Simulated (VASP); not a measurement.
# SiC, projections on local functions: which settings are enough?

SiC, F-43m (no. 216), 2 atoms in the cell. PBE, projections on local functions; PAW potentials Si, C (PBE set). VASP 6.6.1.

Wanted: filling of the local functions (per spin) within 0.005.

POSCAR:
```
SiC
1.0
    0.0000000000      2.1790000000      2.1790000000
    2.1790000000      0.0000000000      2.1790000000
    2.1790000000      2.1790000000      0.0000000000
Si C
1 1
Direct
    0.0000000000      0.0000000000      0.0000000000
    0.7500000000      0.7500000000      0.7500000000
```

The series start from Cutoff ENCUT (eV): 500; k mesh: 7 × 7 × 7. Each series keeps the choices made before it, and each single choice may use up half of a tolerance. Times cover all steps of a run.

## Cutoff ENCUT (eV)

| Cutoff ENCUT (eV) | Filling of the local functions (per spin), largest deviation | Time (s) |
|---|---|---|
| 300 | 0.0243 | 4.4 |
| 400 | 0.0145 | 5.1 |
| 500 | 0.0076 | 6.2 |
| 700 (reference) | 0.0000 | 8.6 |

Chosen: 700; the next looser run is off by more than half of the tolerance, so convergence isn't shown beyond this value.

## k mesh

| k mesh | Filling of the local functions (per spin), largest deviation | Time (s) |
|---|---|---|
| 5 × 5 × 5 | 0.0015 | 6.0 |
| 7 × 7 × 7 | 0.0002 | 8.6 |
| 11 × 11 × 11 (reference) | 0.0000 | 19 |

Chosen: 5 × 5 × 5, the loosest value from which every tighter one stays within half of the tolerance.

## All choices together

| Input | Filling of the local functions (per spin), largest deviation | Time (s) |
|---|---|---|
| program defaults, k points 0.5 per Å apart (naive) | 0.0156 | 2.8 |
| chosen settings | 0.0015 | 6.0 |
| reference settings throughout | 0.0000 | 19 |

The chosen settings stay within the tolerance of the reference run, but the reference itself isn't shown to be converged in: Cutoff ENCUT (eV).

## The input

INCAR.step1:
```
PREC = Accurate ; ENCUT = 700
EDIFF = 1E-6 ; ISMEAR = 0
SIGMA = 0.02 ; LASPH = T
LREAL = F ; ALGO = Normal
NELM = 120 ; LWAVE = T
LCHARG = F ; NBANDS = 15
KPAR = 2 ; GGA = PE
```

INCAR.step2:
```
ALGO = None
EDIFF = 1E-6
ENCUT = 700
GGA = PE
ISMEAR = 0
ISTART = 1
LASPH = T
LCHARG = F
LOCPROJ = "1 : s : Pr
1 : p : Pr
2 : s : Pr
2 : p : Pr"
LREAL = F
LWAVE = F
NBANDS = 15
NELM = 1
PREC = Accurate
SIGMA = 0.02
```

INCAR.step3:
```
ALGO = None
EDIFF = 1E-6
ENCUT = 700
GGA = PE
ISMEAR = 0
ISTART = 1
LASPH = T
LCHARG = F
LOCPROJ = "1 : s : Hy 1 2.0
1 : p : Hy 1 2.0
2 : s : Hy 1 2.0
2 : p : Hy 1 2.0"
LREAL = F
LWAVE = F
NBANDS = 15
NELM = 1
PREC = Accurate
SIGMA = 0.02
```

KPOINTS:
```
Automatic mesh
0
Gamma
  5 5 5
  0 0 0
```

Commands (each step's output is kept before the next begins):
```
cat potpaw_PBE.64/Si/POTCAR potpaw_PBE.64/C/POTCAR > POTCAR
cp INCAR.step1 INCAR
mpirun -np 2 vasp_std > vasp.out
cp INCAR.step2 INCAR
mpirun -np 1 vasp_std > vasp.out
cp INCAR.step3 INCAR
mpirun -np 1 vasp_std > vasp.out
```

Limits: the functions overlap and don't span all filled states, so the fillings needn't add up to the electrons.

The chosen input took VASP 6.6.1 6.0 s on 2 cores (AMD EPYC 7R13 (Zen 3)), a shared host.

## An input that fails: site index beyond the cell

VASP's message: LPRJ_READER: ERROR: site index of function: 1 out of range: 99.

Changes against the starting input:
```
(step 2)
- LOCPROJ = "1 : s : Pr
1 : p : Pr
2 : s : Pr
2 : p : Pr"
+ LOCPROJ = 99 : s : Hy
```
